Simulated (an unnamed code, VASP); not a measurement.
# TiO2: VASP beside the unnamed code, part 2 of 2

One calculation is typed for both programs; each brings its own data sets. How far apart do they land? The cell is taken from a series of runs on this material, whose earlier steps may have relaxed, scaled, displaced or heated it; both programs get it as it stands.

VASP 6.6.1 and the unnamed code.

So far: The structure; the unnamed code: single point, LDA, pair 1; VASP: single point, LDA, pair 1; Comparison.

### 5. VASP: single point, LDA, pair 2

Level of this step: LDA, no spin polarisation; plane waves and PAW (Ti_sv, O) (VASP).

With cell and atoms fixed, the geometry can't cause a difference; cores, projectors, grids and the points listed under the comparison can. The cell compared in this pair holds 146.47 Å³, against 139.90 Å³ for the pair before.

INCAR

```
SYSTEM = TiO2
PREC = Accurate
ENCUT = 600
EDIFF = 1E-06
NELM = 120
ISMEAR = -1
SIGMA = 0.02
LREAL = .FALSE.
ALGO = Normal
GGA = PW92
NBANDS = 45
LASPH = .TRUE.
LORBIT = 11
LWAVE = .FALSE.
LCHARG = .FALSE.
ISIF = 2
GGA_COMPAT = .FALSE.
EFERMI = MIDGAP
KPAR = 2
```

POSCAR

```
TiO2
1.0
    5.2645450000      0.0000000000      0.0000000000
   -2.6322725000      4.5592297094      0.0000000000
    0.0000000000      0.0000000000      6.1023350000
Ti O
3 6
Direct
    0.4558526648      0.0000000000      0.3333333333
    0.0000000000      0.4558526648      0.6666666667
    0.5441473352      0.5441473352      0.0000000000
    0.4103745788      0.2918489015      0.2267310681
    0.7081510985      0.1185256773      0.5600644015
    0.8814743227      0.5896254212      0.8933977348
    0.2918489015      0.4103745788      0.7732689319
    0.1185256773      0.7081510985      0.4399355985
    0.5896254212      0.8814743227      0.1066022652
```

KPOINTS

```
Automatic mesh
0
Gamma
6 6 4
0 0 0
```

The projector-augmented-wave data sets are Ti_sv and O (LDA family, release 64).

Command:

```bash
mpirun -np 2 vasp_std
```

Numbers of over 12 decimals in the logs are rounded to 6 here.

What it wrote:

```text
[banner, memory and clock lines left out]
running    2 mpi-ranks, on    1 nodes
[...]
[... a notice as in an earlier step ...]

 LDA part: xc-table for (Slater(with rela. corr.)+PW92), standard interpolation
 POSCAR, INCAR and KPOINTS ok, starting setup
[...]
entering main loop
       N       E                     dE             d eps       ncg     rms          rms(c)
DAV:   1     0.111392427201E+04    0.11139E+04   -0.39295E+04  2168   0.191E+03
DAV:   2     0.103008922568E+03   -0.10109E+04   -0.97206E+03  2340   0.561E+02
DAV:   3    -0.940594631498E+02   -0.19707E+03   -0.19519E+03  2971   0.224E+02
DAV:   4    -0.108555141372E+03   -0.14496E+02   -0.14474E+02  3288   0.612E+01
[...]
DAV:  13    -0.863138405219E+02    0.20813E-04   -0.22995E-04  3262   0.100E-01    0.109E-02
DAV:  14    -0.863138414204E+02   -0.89853E-06   -0.15388E-05  2939   0.246E-02    0.768E-03
DAV:  15    -0.863138412671E+02    0.15331E-06   -0.29703E-06  1934   0.100E-02
   1 F= -.86313841E+02 E0= -.86313841E+02  d E =0.000000E+00
```

From OUTCAR (step 5):

```text
  Total        1.3965630      1.3965630     -0.6176143     -0.0000000     -0.0000000      0.0000000
  in kB       15.2764606     15.2764606     -6.7558437     -0.0000000     -0.0000000      0.0000000
  external PRESSURE =       7.9323592 kB  Pullay stress =       0.0000000 kB

 POSITION                                       TOTAL-FORCE (eV/Angst)
 -----------------------------------------------------------------------------------
      2.39986      0.00000      2.03411        -0.000139      0.000000      0.000000
     -1.19993      2.07834      4.06822         0.000070     -0.000121      0.000000
      1.43234      2.48089      0.00000         0.000070      0.000121      0.000000
      1.39221      1.33061      1.38359        -0.060622      0.016095      0.041124
      3.41610      0.54039      3.41770         0.016372     -0.060547      0.041124
      3.08851      2.68824      5.45181         0.044250      0.044452      0.041124
      0.45623      1.87099      4.71875         0.044250     -0.044452     -0.041124
     -1.24006      3.22862      2.68463        -0.060622     -0.016095     -0.041124
      0.78383      4.01884      0.65052         0.016372      0.060547     -0.041124
 -----------------------------------------------------------------------------------
    total drift:                                0.000003      0.000004     -0.000000

  FREE ENERGIE OF THE ION-ELECTRON SYSTEM (eV)
  ---------------------------------------------------
  free  energy   TOTEN  =       -86.3138412671 eV

  energy  without entropy=      -86.3138412671  energy(sigma->0) =      -86.31384127

[... 1 part as in an earlier step ...]

[... 2 further parts left out ...]
[key lines of the parts left out:]
E-fermi :   1.1702
```

The run ends at a pressure of 0.79 GPa, with forces up to 0.075 eV/Å.

### 6. The unnamed code: single point, LDA, pair 2

The same cell, functional (in two slightly different forms), mesh and smearing now go to the unnamed code, which takes its cutoff from its data sets.

The cell is taken from a series of runs on this material, whose earlier steps may have relaxed, scaled, displaced or heated it; both programs get it as it stands.

input.yaml

```yaml
crystal:
  lattice:
    - [5.264545, 0.0, 0.0]
    - [-2.6322725, 4.5592297094, 0.0]
    - [0.0, 0.0, 6.102335]
  atoms:
    - { symbol: Ti, position: [0.4558526648, 0.0, 0.3333333333] }
    - { symbol: Ti, position: [0.0, 0.4558526648, 0.6666666667] }
    - { symbol: Ti, position: [0.5441473352, 0.5441473352, 0.0] }
    - { symbol: O, position: [0.4103745788, 0.2918489015, 0.2267310681] }
    - { symbol: O, position: [0.7081510985, 0.1185256773, 0.5600644015] }
    - { symbol: O, position: [0.8814743227, 0.5896254212, 0.8933977348] }
    - { symbol: O, position: [0.2918489015, 0.4103745788, 0.7732689319] }
    - { symbol: O, position: [0.1185256773, 0.7081510985, 0.4399355985] }
    - { symbol: O, position: [0.5896254212, 0.8814743227, 0.1066022652] }
kpoints:
  mp_grid: { grid: [6, 6, 4] }
  band_path:
    path:
      - [0.0, 0.0, 0.0]
      - [0.5, 0.0, 0.0]
      - [0.33333333, 0.33333333, 0.0]
      - [0.0, 0.0, 0.5]
      - [0.5, 0.0, 0.5]
      - [0.33333333, 0.33333333, 0.5]
    npoints: 1
hamiltonian:
  xc: lda
  pseudopotentials: { kind: paw, paw: { folder: soft_1 }, xc_functional: pbe }
scf:
  occupations: { method: fermi_dirac, width: 0.02 }
  n_extra_bands: 7
output:
  eigenvalues: true
  forces: true
  stress: true
```

Command:

```bash
dft run input.yaml --threads 3 --pin off --max-ram 92160MiB --backend cuda --events-out ev --progress --plain --runs-dir out --devices 1 --max-vram 13GiB
```

What it wrote:

```text
[...]
GPUs: using 1 of 1 available (devices: 1).
[...]
GPU FFT provider: cuFFT
GPU libraries: cuBLAS 13.8.2, cuFFT 12.4.0, cuSOLVER 12.3.4
Crystal: 9 atoms, lattice volume = 146.470 Å³
Basis set: ecut = 420 eV, 2895 PW (Γ)
Bands: 43, of which v1, the nominal top of the filled ones, is band 36 counted from 1 (35 counted from 0)
Symmetry: 6 space group operations
[...]
k-point 0: bands = [... 32 lower, 1.1172, 1.6369, 1.7224, 1.7224, 5.8864, 6.3318, 6.3318, 6.6491, ... 3 higher]
  k-point 1: bands = [... 32 lower, 1.3814, 1.7686, 1.7894, 1.8696, 5.8871, 6.0471, 6.2951, 6.5291, ... 3 higher]
  k-point 2: bands = [... 32 lower, 1.3439, 1.9271, 1.9271, 1.9358, 5.6726, 6.1952, 6.1952, 6.4110, ... 3 higher]
  k-point 23: bands = [... 32 lower, 1.2441, 1.5146, 1.5146, 1.7532, 6.5710, 6.5710, 6.6159, 6.9327, ... 3 higher]
[key lines of the parts left out:]
SCF converged after 10 iterations
Free energy (F): -10693.824594 eV
Fermi energy:    3.860327 eV
P = ⅓ Tr σ = 0.1499 GPa (1.499 kbar)
```

The job ended after 6 s (1 × NVIDIA H100 80GB HBM3 (shared by up to 6 runs) with 3 threads of AMD EPYC 7R13 (Zen 3), shared host; peak memory 0.92 GiB).

### 7. Differences

The two programs side by side:

| quantity | unnamed code | VASP | difference |
| --- | --- | --- | --- |
| pressure (GPa) | 0.15 | 0.79 | -0.64 |
| gap on the k mesh (eV) | 3.651 | 3.619 | +0.033 |

Forces (eV/Å; atoms numbered as in POSCAR):

| atom | unnamed code x, y, z | VASP x, y, z |
| --- | --- | --- |
| Ti1 | 0.000, 0.000, 0.000 | 0.000, 0.000, 0.000 |
| Ti2 | 0.000, 0.000, 0.000 | 0.000, 0.000, 0.000 |
| Ti3 | 0.000, 0.000, 0.000 | 0.000, 0.000, 0.000 |
| O4 | 0.002, -0.001, 0.003 | -0.061, 0.016, 0.041 |
| O5 | 0.000, 0.002, 0.003 | 0.016, -0.061, 0.041 |
| O6 | -0.002, -0.001, 0.003 | 0.044, 0.044, 0.041 |
| O7 | -0.002, 0.001, -0.003 | 0.044, -0.044, -0.041 |
| O8 | 0.002, 0.001, -0.003 | -0.061, -0.016, -0.041 |
| O9 | 0.000, -0.002, -0.003 | 0.016, 0.061, -0.041 |

The forces differ by 35 meV/Å r.m.s., where the r.m.s. force is 0.002 eV/Å in the unnamed code and 0.035 eV/Å in VASP: the atoms lie near their places of rest in the unnamed code, so a percentage would say little (all taken over all components). A gap on the mesh is an upper bound, since the band edges may lie between its points.

### 8. VASP: single point, LDA, pair 3

A single point takes one fixed geometry, so differences don't come from the geometry; what else differs is listed under the comparison.

INCAR is that of step 5.

POSCAR

```
TiO2
1.0
    5.2910000000      0.0000000000      0.0000000000
   -2.6455000000      4.5821404114      0.0000000000
    0.0000000000      0.0000000000      6.0410050000
Ti O
3 6
Direct
    0.4551051649      0.0000000000      0.3333333333
    0.0000000000      0.4551051649      0.6666666667
    0.5448948351      0.5448948351      0.0000000000
    0.4109196969      0.2920784421      0.2277079581
    0.7079215579      0.1188412548      0.5610412915
    0.8811587452      0.5890803031      0.8943746248
    0.2920784421      0.4109196969      0.7722920419
    0.1188412548      0.7079215579      0.4389587085
    0.5890803031      0.8811587452      0.1056253752
```

KPOINTS is that of step 5.

Command:

```bash
mpirun -np 2 vasp_std
```

What it wrote:

```text
[... set-up lines as in an earlier step ...]
 entering main loop
       N       E                     dE             d eps       ncg     rms          rms(c)
DAV:   1     0.110761500106E+04    0.11076E+04   -0.39490E+04  2168   0.191E+03
DAV:   2     0.964304717526E+02   -0.10112E+04   -0.97358E+03  2333   0.560E+02
DAV:   3    -0.943704122141E+02   -0.19080E+03   -0.18825E+03  2962   0.222E+02
DAV:   4    -0.108651320646E+03   -0.14281E+02   -0.14260E+02  3376   0.607E+01
[...]
DAV:  13    -0.863324935486E+02    0.14920E-04   -0.19412E-04  3231   0.943E-02    0.106E-02
DAV:  14    -0.863324944300E+02   -0.88140E-06   -0.14100E-05  2960   0.233E-02    0.711E-03
DAV:  15    -0.863324943272E+02    0.10275E-06   -0.20078E-06  1703   0.796E-03
   1 F= -.86332494E+02 E0= -.86332494E+02  d E =0.000000E+00
```

Parts of OUTCAR (step 8):

```text
  Total        1.2595111      1.2595111     -0.3089148      0.0000000     -0.0000000     -0.0000000
  in kB       13.7783504     13.7783504     -3.3793556      0.0000000     -0.0000000     -0.0000000
  external PRESSURE =       8.0591151 kB  Pullay stress =       0.0000000 kB

 POSITION                                       TOTAL-FORCE (eV/Angst)
 -----------------------------------------------------------------------------------
      2.40796      0.00000      2.01367        -0.000636      0.000000     -0.000000
     -1.20398      2.08536      4.02734         0.000318     -0.000551      0.000000
      1.44152      2.49678      0.00000         0.000318      0.000551      0.000000
      1.40148      1.33834      1.37558        -0.062303      0.017466      0.038740
      3.43122      0.54455      3.38925         0.016026     -0.062689      0.038740
      3.10380      2.69925      5.40292         0.046277      0.045223      0.038740
      0.45830      1.88289      4.66542         0.046277     -0.045223     -0.038740
     -1.24402      3.24380      2.65175        -0.062303     -0.017466     -0.038740
      0.78572      4.03759      0.63808         0.016026      0.062689     -0.038740
 -----------------------------------------------------------------------------------
    total drift:                                0.000002      0.000003      0.000000

  FREE ENERGIE OF THE ION-ELECTRON SYSTEM (eV)
  ---------------------------------------------------
  free  energy   TOTEN  =       -86.3324943272 eV

  energy  without entropy=      -86.3324943272  energy(sigma->0) =      -86.33249433

[... 1 part as in an earlier step ...]

[... 2 further parts left out ...]
[key lines of the parts left out:]
E-fermi :   1.1684
```

The run ends at a pressure of 0.81 GPa, with forces up to 0.075 eV/Å.

### 9. The unnamed code: single point, LDA, pair 3

The same cell, functional (in two slightly different forms), mesh and smearing now go to the unnamed code, which takes its cutoff from its data sets.

The cell is taken from a series of runs on this material, whose earlier steps may have relaxed, scaled, displaced or heated it; both programs get it as it stands.

input.yaml, the sections that differ from step 6:

```yaml
crystal:
  lattice:
    - [5.291, 0.0, 0.0]
    - [-2.6455, 4.5821404114, 0.0]
    - [0.0, 0.0, 6.041005]
  atoms:
    - { symbol: Ti, position: [0.4551051649, 0.0, 0.3333333333] }
    - { symbol: Ti, position: [0.0, 0.4551051649, 0.6666666667] }
    - { symbol: Ti, position: [0.5448948351, 0.5448948351, 0.0] }
    - { symbol: O, position: [0.4109196969, 0.2920784421, 0.2277079581] }
    - { symbol: O, position: [0.7079215579, 0.1188412548, 0.5610412915] }
    - { symbol: O, position: [0.8811587452, 0.5890803031, 0.8943746248] }
    - { symbol: O, position: [0.2920784421, 0.4109196969, 0.7722920419] }
    - { symbol: O, position: [0.1188412548, 0.7079215579, 0.4389587085] }
    - { symbol: O, position: [0.5890803031, 0.8811587452, 0.1056253752] }
# kpoints, hamiltonian, scf, output: as in step 6
```

Command:

```bash
dft run input.yaml --threads 3 --pin off --max-ram 92160MiB --backend cuda --events-out ev --progress --plain --runs-dir out --devices 1 --max-vram 13GiB
```

What it wrote:

```text
[...]
GPUs: using 1 of 1 available (devices: 1).
[...]
GPU FFT provider: cuFFT
GPU libraries: cuBLAS 13.8.2, cuFFT 12.4.0, cuSOLVER 12.3.4
Crystal: 9 atoms, lattice volume = 146.459 Å³
Basis set: ecut = 420 eV, 2895 PW (Γ)
Bands: 43, of which v1, the nominal top of the filled ones, is band 36 counted from 1 (35 counted from 0)
Symmetry: 6 space group operations
[...]
k-point 0: bands = [... 32 lower, 1.1267, 1.6018, 1.7110, 1.7110, 5.8849, 6.3380, 6.3380, 6.6454, ... 3 higher]
  k-point 1: bands = [... 32 lower, 1.3656, 1.7662, 1.7679, 1.8665, 5.8950, 6.0405, 6.2744, 6.5503, ... 3 higher]
  k-point 2: bands = [... 32 lower, 1.3165, 1.9212, 1.9212, 1.9403, 5.6743, 6.1778, 6.1778, 6.4497, ... 3 higher]
  k-point 23: bands = [... 32 lower, 1.2324, 1.5158, 1.5158, 1.7532, 6.5814, 6.5814, 6.6168, 6.9435, ... 3 higher]
[key lines of the parts left out:]
SCF converged after 10 iterations
Free energy (F): -10693.843397 eV
Fermi energy:    3.858971 eV
P = ⅓ Tr σ = 0.1607 GPa (1.607 kbar)
```

Run time: 12 s. Hardware: 1 × NVIDIA H100 80GB HBM3 (shared by up to 6 runs) with 3 threads of AMD EPYC 7R13 (Zen 3), shared host; peak memory 0.92 GiB.

### 10. Differences

The two programs side by side:

| quantity | unnamed code | VASP | difference |
| --- | --- | --- | --- |
| pressure (GPa) | 0.16 | 0.81 | -0.65 |
| gap on the k mesh (eV) | 3.658 | 3.626 | +0.032 |

Forces (eV/Å; atoms numbered as in POSCAR):

| atom | unnamed code x, y, z | VASP x, y, z |
| --- | --- | --- |
| Ti1 | 0.003, 0.000, 0.000 | -0.001, 0.000, 0.000 |
| Ti2 | -0.001, 0.002, 0.000 | 0.000, -0.001, 0.000 |
| Ti3 | -0.001, -0.002, 0.000 | 0.000, 0.001, 0.000 |
| O4 | 0.000, 0.002, 0.000 | -0.062, 0.017, 0.039 |
| O5 | -0.001, -0.001, 0.000 | 0.016, -0.063, 0.039 |
| O6 | 0.001, -0.001, 0.000 | 0.046, 0.045, 0.039 |
| O7 | 0.001, 0.001, 0.000 | 0.046, -0.045, -0.039 |
| O8 | 0.000, -0.002, 0.000 | -0.062, -0.017, -0.039 |
| O9 | -0.001, 0.001, 0.000 | 0.016, 0.063, -0.039 |

The forces differ by 35 meV/Å r.m.s., where the r.m.s. force is 0.001 eV/Å in the unnamed code and 0.036 eV/Å in VASP: the atoms lie near their places of rest in the unnamed code, so a percentage would say little (all taken over all components). A gap on the mesh is an upper bound, since the band edges may lie between its points.

### 11. What came out

| Property | Result |
| --- | --- |
| r.m.s. force difference (single point, LDA, pair 1) | 40 meV/Å |
| difference in pressure (single point, LDA, pair 1) | -0.68 GPa |
| r.m.s. force difference (single point, LDA, pair 2) | 35 meV/Å |
| difference in pressure (single point, LDA, pair 2) | -0.64 GPa |
| r.m.s. force difference (single point, LDA, pair 3) | 35 meV/Å |
| difference in pressure (single point, LDA, pair 3) | -0.65 GPa |

The r.m.s. force difference is 40 meV/Å (single point, LDA, pair 1), beyond the 12 meV/Å picked in this series as the mark of a large difference. What causes the difference of the single point, LDA, pair 1 pair stays open here. What causes the difference of the single point, LDA, pair 2 pair stays open here. What causes the difference of the single point, LDA, pair 3 pair stays open here. 5 further pairs of this series are not shown here. Such differences can come from data sets, numerical settings and the points named under the comparisons, not from the functional's error against experiment.

[Lines on the potential files, build, host, timing and source positions are cut from VASP's logs without a mark.]

[Logs are printed without paths, hosts, clocks, repeated set-up lines and the standing remarks that a program may print on its own settings, such as how far it seeks lower states.]

[Hosts, paths, dates, database ids (printed as entryN), source tags and the programs' standing remarks are cut or masked in the printed files.]

[VASP runs that did not converge can be left out without a line of their own.]
